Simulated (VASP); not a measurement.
# SrAsPt (P6_3/mmc) in VASP: notebook

The runs below take SrAsPt through single point, relaxation of cell and atoms, with PBEsol.

All numbers are computed with VASP 6.6.1; they aren't measurements. Logs are shortened: lines on timing, memory, paths and dates and some standing lists are left out, and cuts for length are marked.

## Step 1: The cell of the first run

Symmetry: P6_3/mmc, No. 194, hexagonal system. Conventional cell: a = 4.240 Å, b = 4.240 Å, c = 8.904 Å, α = 90.00°, β = 90.00°, γ = 120.00°. Within 4.5 Å of Sr (site symmetry -3m) lie 6 As at 3.31 Å and 6 Pt at 3.31 Å and 8 Sr at 4.24 to 4.45 Å. Within 3.4 Å of As (site symmetry -6m2) lie 3 Pt at 2.45 Å and 6 Sr at 3.31 Å. Within 3.4 Å of Pt (site symmetry -6m2) lie 3 As at 2.45 Å and 6 Sr at 3.31 Å.

## Step 2: Single point, PBEsol

File INCAR:

```
PREC     = Accurate       # precision mode
ENCUT    = 520            # plane-wave cutoff, eV
EDIFF    = 1E-6           # SCF threshold, eV
ISMEAR   = 0              # smearing method
SIGMA    = 0.1            # smearing width, eV
LREAL    = F              # projectors in reciprocal space
LASPH    = T              # aspherical terms in the spheres
NELM     = 60             # most SCF steps
ALGO     = Fast           # electronic algorithm
ISIF     = 2              # what is computed and relaxed
LWAVE    = F              # write WAVECAR
LCHARG   = F              # write CHGCAR
GGA      = PS             # functional
NBANDS   = 34             # bands
```

File KPOINTS:

```
Automatic mesh
0
Gamma
  9 9 4
```

File POSCAR:

```
SrAsPt
1.0
    4.2398168741      0.0000000000      0.0000000000
   -2.1199084370      3.6717891204      0.0000000000
    0.0000000000      0.0000000000      8.9041362228
Sr As Pt
2 2 2
Direct
    0.0000000000      0.0000000000      0.5000000000
    0.0000000000      0.0000000000      0.0000000000
    0.3333333333      0.6666666667      0.7500000000
    0.6666666667      0.3333333333      0.2500000000
    0.3333333333      0.6666666667      0.2500000000
    0.6666666667      0.3333333333      0.7500000000
```

Potentials or basis: VASP PAW PBE potentials, release 64 (Sr_sv, As, Pt).

Run with:

```console
$ cat potpaw_PBE.64/Sr_sv/POTCAR potpaw_PBE.64/As/POTCAR potpaw_PBE.64/Pt/POTCAR > POTCAR
$ mpirun -np 1 vasp_std > vasp.out
```

OUTCAR:

```text
PREC = Accurate
   ENCUT = 520
   EDIFF = 1E-6
   ISMEAR = 0
   LREAL = F
   LASPH = T
   NELM = 60
   ISIF = 2
   GGA = PS

 ion  position               nearest neighbor table
   1  0.000  0.000  0.500-   3 3.31   4 3.31   5 3.31   6 3.31   4 3.31   6 3.31   3 3.31   5 3.31
                             4 3.31   6 3.31   3 3.31   5 3.31   2 4.45   2 4.45
   2  0.000  0.000  0.000-   3 3.31   4 3.31   5 3.31   6 3.31   4 3.31   6 3.31   3 3.31   5 3.31
                             4 3.31   6 3.31   3 3.31   5 3.31   1 4.45   1 4.45
   3  0.333  0.667  0.750-   6 2.45   6 2.45   6 2.45   1 3.31   2 3.31   2 3.31   1 3.31   2 3.31
                             1 3.31
   4  0.667  0.333  0.250-   5 2.45   5 2.45   5 2.45   1 3.31   2 3.31   1 3.31   2 3.31   1 3.31
                             2 3.31
   5  0.333  0.667  0.250-   4 2.45   4 2.45   4 2.45   1 3.31   2 3.31   2 3.31   1 3.31   2 3.31
                             1 3.31
   6  0.667  0.333  0.750-   3 2.45   3 2.45   3 2.45   1 3.31   2 3.31   1 3.31   2 3.31   1 3.31
                             2 3.31

  LATTYP: Found a hexagonal cell.
 ALAT       =     4.2398168741
 C/A-ratio  =     2.1001228325

  Lattice vectors:

 A1 = (   4.2398168741,   0.0000000000,   0.0000000000)
 A2 = (  -2.1199084370,   3.6717891204,   0.0000000000)
 A3 = (   0.0000000000,   0.0000000000,   8.9041362228)

Analysis of symmetry for initial positions (statically):
=====================================================================
 Subroutine PRICEL returns:
 Original cell was already a primitive cell.

 Routine SETGRP: Setting up the symmetry group for a
 hexagonal supercell.

 Subroutine GETGRP returns: Found 24 space group operations
 (whereof 12 operations were pure point group operations)
 out of a pool of 24 trial point group operations.

The static configuration has the point symmetry D_3d.
 The point group associated with its full space group is D_6h.

Analysis of symmetry for dynamics (positions and initial velocities):
=====================================================================
 Subroutine PRICEL returns:
 Original cell was already a primitive cell.

 Routine SETGRP: Setting up the symmetry group for a
 hexagonal supercell.

 Subroutine GETGRP returns: Found 24 space group operations
 (whereof 12 operations were pure point group operations)
 out of a pool of 24 trial point group operations.

The dynamic configuration has the point symmetry D_3d.
 The point group associated with its full space group is D_6h.

 Subroutine INISYM returns: Found 24 space group operations
 (whereof 12 operations are pure point group operations),
 and found     1 'primitive' translations

----------------------------------------------------------------------------------------

                                     Primitive cell

  volume of cell :     138.6170

  direct lattice vectors                    reciprocal lattice vectors
     4.239816874  0.000000000  0.000000000     0.235859243  0.136173398  0.000000000
    -2.119908437  3.671789120  0.000000000     0.000000000  0.272346795  0.000000000
     0.000000000  0.000000000  8.904136223     0.000000000  0.000000000  0.112307356

  length of vectors
     4.239816874  4.239816874  8.904136223     0.272346795  0.272346795  0.112307356

  position of ions in fractional coordinates (direct lattice)
     0.000000000  0.000000000  0.500000000
     0.000000000  0.000000000  0.000000000
     0.333333333  0.666666667  0.750000000
     0.666666667  0.333333333  0.250000000
     0.333333333  0.666666667  0.250000000
     0.666666667  0.333333333  0.750000000

  ion indices of the primitive-cell ions
   primitive index   ion index
                 1           1
                 2           2
                 3           3
                 4           4
                 5           5
                 6           6

----------------------------------------------------------------------------------------

 KPOINTS: Automatic mesh

Automatic generation of k-mesh.
 Grid dimensions read from file:
 generate k-points for:    9    9    4

 Generating k-lattice:

  Cartesian coordinates                     Fractional coordinates (reciprocal lattice)
     0.026206583  0.015130378  0.000000000     0.111111111  0.000000000  0.000000000
     0.000000000  0.030260755  0.000000000     0.000000000  0.111111111  0.000000000
     0.000000000  0.000000000  0.028076839     0.000000000  0.000000000  0.250000000

  Length of vectors
     0.030260755  0.030260755  0.028076839

  Shift w.r.t. Gamma in fractional coordinates (k-lattice)
     0.000000000  0.000000000  0.000000000

 Subroutine IBZKPT returns following result:
 ===========================================

 Found     36 irreducible k-points:

 Following reciprocal coordinates:
            Coordinates               Weight
  0.000000  0.000000  0.000000      1.000000
  0.111111 -0.000000  0.000000      6.000000
  0.222222 -0.000000  0.000000      6.000000
  0.333333 -0.000000  0.000000      6.000000
  0.444444 -0.000000  0.000000      6.000000
  0.111111  0.111111  0.000000      6.000000
[... 16 lines left out ...]
  0.333333  0.222222  0.250000     24.000000
  0.333333  0.333333  0.250000      4.000000
 [... further k-points ...]
   k-points           NKPTS =     36   k-points in BZ     NKDIM =     36   number of bands    NBANDS=     34
   number of dos      NEDOS =    301   number of ions     NIONS =      6
   total plane-waves  NPLWV =  71680
   dimension x,y,z NGX =    32 NGY =   32 NGZ =   70
   dimension x,y,z NGXF=    64 NGYF=   64 NGZF=  140
   ions per type =               2   2   2
   NGX,Y,Z   is equivalent  to a cutoff of  12.55, 12.55, 13.07 a.u.
   NGXF,Y,Z  is equivalent  to a cutoff of  25.09, 25.09, 26.14 a.u.
 SYSTEM =  unknown system
   PREC   = accura    normal or accurate (medium, high low for compatibility)
   ISTART =      0    job   : 0-new  1-cont  2-samecut
   ICHARG =      2    charge: 1-file 2-atom 10-const
   ISPIN  =      1    spin polarized calculation?
   LNONCOLLINEAR =      F non collinear calculations
   LSORBIT =      F    spin-orbit coupling
   LASPH  =      T    aspherical Exc in radial PAW
   ENCUT  =  520.0 eV  38.22 Ry    6.18 a.u.   7.88  7.88 16.56*2*pi/ulx,y,z
   NELM   =     60;   NELMIN=  2; NELMDL= -5     # of ELM steps
   EDIFF  = 0.1E-05   stopping-criterion for ELM
   LREAL  =      F    real-space projection
   EDIFFG = 0.1E-04   stopping-criterion for IOM
   NSW    =      0    number of steps for IOM
   IBRION =     -1    ionic relax: 0-MD 1-quasi-New 2-CG
   NFREE  =      0    steps in history (QN), initial steepest desc. (CG)
   ISIF   =      2    stress and relaxation
   ISYM   =      2    0-nonsym 1-usesym 2-fastsym
   POTIM  = 0.5000    time-step for ionic-motion
   TEBEG  =    0.0;   TEEND  =   0.0 temperature during run
   PSTRESS=    0.0 pullay stress
   NELECT =      50.0000    total number of electrons
   NUPDOWN=      -1.0000    fix difference up-down
   EMIN   =  10.00;   EMAX   =-10.00  energy-range for DOS
   EFERMI =   0.00;   METHOD = LEGACY
   ISMEAR =     0;   SIGMA  =   0.10  broadening in eV -4-tet -1-fermi 0-gaus
   EFERMI_NEDOS =   21; number of points for ismear=-14 and -15
   IALGO  =     68    algorithm
   IMIX   =      4    mixing-type and parameters
     AMIX     =   0.40;   BMIX     =  1.00
     AMIX_MAG =   1.60;   BMIX_MAG =  1.00
  volume/ion in A,a.u.               =      23.10       155.91
  Fermi-wavevector in a.u.,A,eV,Ry     =   1.165358  2.202207 18.477512  1.358059
  Thomas-Fermi vector in A             =   2.301885
   LORBIT       =      0    0 simple, 1 ext, 2 COOP (PROOUT), +10 PAW based schemes
   GGA     = PS    functional components
   LHFCALC =     F    Hartree Fock is set to
   AEXX    =    0.0000 exact exchange contribution
   IVDW    =     0    specifies the selected vdW correction
   LEPSILON=     F    determine dielectric tensor
   LRPA    =     F    only Hartree local field effects (RPA)
 non-spin polarized calculation
 RMM-DIIS sequential band-by-band and
 Gauss-broadening in eV      SIGMA  =   0.10
  energy-cutoff  :      520.00
  volume of cell :      138.62
 maximum number of plane-waves:      3762
 NGX is ok and might be reduce to    32
   NGX = 15   NGY = 15   NGZ = 33

 number of electron      49.9999998 magnetization

 Free energy of the ion-electron system (eV)
  ---------------------------------------------------
  ext. energy  EPLUGINS =         0.00000000
  ---------------------------------------------------
  free energy    TOTEN  =       -33.81893832 eV

  energy without entropy =      -33.79272523  energy(sigma->0) =      -33.80583177

 E-fermi :   4.9734     XC(G=0): -10.4090

 val. band max:        4.9559686712   @ k =   0.2222   0.1111   0.5000
 cond. band min:       4.9911815550   @ k =   0.2222   0.1111   0.2500
 fundamental gap:      0.0352128838
 Fermi energy:         4.9734191314

 k-point     1 :       0.0000    0.0000    0.0000
  band No.  band energies     occupation
      1     -29.6892      2.00000
      2     -29.6847      2.00000
      3     -11.9635      2.00000
      4     -11.7505      2.00000
      5     -11.7112      2.00000
      6     -11.7112      2.00000
[... 26 lines left out ...]
     33       9.0822      0.00000
     34       9.0822      0.00000

 k-point     2 :       0.1111   -0.0000    0.0000
  band No.  band energies     occupation
      1     -29.6877      2.00000
      2     -29.6833      2.00000
      3     -11.9474      2.00000
      4     -11.7471      2.00000
      5     -11.7430      2.00000
      6     -11.7252      2.00000
[... 26 lines left out ...]
     33       9.7434      0.00000
     34      10.2222      0.00000

 k-point     3 :       0.2222   -0.0000    0.0000
  band No.  band energies     occupation
      1     -29.6839      2.00000
      2     -29.6799      2.00000
      3     -11.9073      2.00000
      4     -11.8202      2.00000
      5     -11.7864      2.00000
      6     -11.7381      2.00000
[... 26 lines left out ...]
     33       9.5431      0.00000
     34      10.0902      0.00000

 k-point     4 :       0.3333   -0.0000    0.0000
  band No.  band energies     occupation
      1     -29.6795      2.00000
      2     -29.6759      2.00000
      3     -11.9037      2.00000
      4     -11.8621      2.00000
      5     -11.8546      2.00000
      6     -11.7462      2.00000
[... 26 lines left out ...]
     33       9.8853      0.00000
     34      10.4308      0.00000

 k-point     5 :       0.4444   -0.0000    0.0000
  band No.  band energies     occupation
      1     -29.6766      2.00000
      2     -29.6733      2.00000
      3     -11.9552      2.00000
      4     -11.8984      2.00000
      5     -11.8336      2.00000
      6     -11.7563      2.00000
[... 621 lines left out ...]
 k-point    22 :       0.2222    0.2222    0.2500
  band No.  band energies     occupation
      1     -29.6771      2.00000
      2     -29.6747      2.00000
      3     -11.8984      2.00000
      4     -11.8673      2.00000
      5     -11.8247      2.00000
      6     -11.7852      2.00000
[... 26 lines left out ...]
     33      10.0844      0.00000
     34      11.3077      0.00000

 k-point    23 :       0.3333    0.2222    0.2500
  band No.  band energies     occupation
      1     -29.6749      2.00000
      2     -29.6727      2.00000
      3     -11.9131      2.00000
      4     -11.8806      2.00000
      5     -11.8174      2.00000
      6     -11.8081      2.00000
[... 26 lines left out ...]
     33      10.5197      0.00000
     34      10.9700      0.00000

 k-point    24 :       0.3333    0.3333    0.2500
  band No.  band energies     occupation
      1     -29.6742      2.00000
      2     -29.6720      2.00000
      3     -11.8732      2.00000
      4     -11.8732      2.00000
      5     -11.8491      2.00000
      6     -11.8491      2.00000
[... 26 lines left out ...]
     33      10.5027      0.00000
     34      10.7890      0.00000

 [... further k-points ...]

------------------------ aborting loop because EDIFF is reached ----------------------------------------

  FORCE on cell =-STRESS in cart. coord.  units (eV):
  Direction    XX          YY          ZZ          XY          YZ          ZX
  --------------------------------------------------------------------------------------
  -------------------------------------------------------------------------------------
  Total        0.2134065      0.2134065      0.1883315      0.0000000      0.0000000      0.0000000
  in kB        2.4666167      2.4666167      2.1767914      0.0000000      0.0000000      0.0000000
  external PRESSURE =       2.3700082 kB  Pullay stress =       0.0000000 kB

 VOLUME and BASIS-vectors are now :
 -----------------------------------------------------------------------------
  energy-cutoff  :      520.00
  volume of cell :      138.62
      direct lattice vectors                 reciprocal lattice vectors
     4.239816874  0.000000000  0.000000000     0.235859243  0.136173398  0.000000000
    -2.119908437  3.671789120  0.000000000     0.000000000  0.272346795  0.000000000
     0.000000000  0.000000000  8.904136223     0.000000000  0.000000000  0.112307356

 POSITION                                       TOTAL-FORCE (eV/Angst)
 -----------------------------------------------------------------------------------
      0.00000      0.00000      4.45207         0.000000      0.000000     -0.000000
      0.00000      0.00000      0.00000         0.000000      0.000000     -0.000000
     -0.00000      2.44786      6.67810         0.000000      0.000000     -0.000000
      2.11991      1.22393      2.22603        -0.000000      0.000000     -0.000000
     -0.00000      2.44786      2.22603         0.000000      0.000000      0.000000
      2.11991      1.22393      6.67810         0.000000      0.000000      0.000000
 -----------------------------------------------------------------------------------
    total drift:                                0.000000      0.000000      0.000000

  FREE ENERGIE OF THE ION-ELECTRON SYSTEM (eV)
  ---------------------------------------------------
  free  energy   TOTEN  =       -33.8189383175 eV

  energy  without entropy=      -33.7927252264  energy(sigma->0) =      -33.80583177
```

Run time: 2 min. Hardware: 1 thread of Intel Xeon 6975P-C (Granite Rapids), shared host; peak memory 0.35 GiB.

What came out:

```
Free energy            : -33.8189 eV
Pressure               : 0.2 GPa
Band gap on the k mesh : zero (bands 25 and 26 overlap by 2.25 eV)
```

Caveat: the PAW data sets were made with another functional, which shifts forces and pressure a little; spin-orbit coupling is left out, which moves the levels of the heavy elements.

(Part 1 of 2 ends here.)

The gap in the log of VASP goes by the Fermi energy; the results here count the filled bands.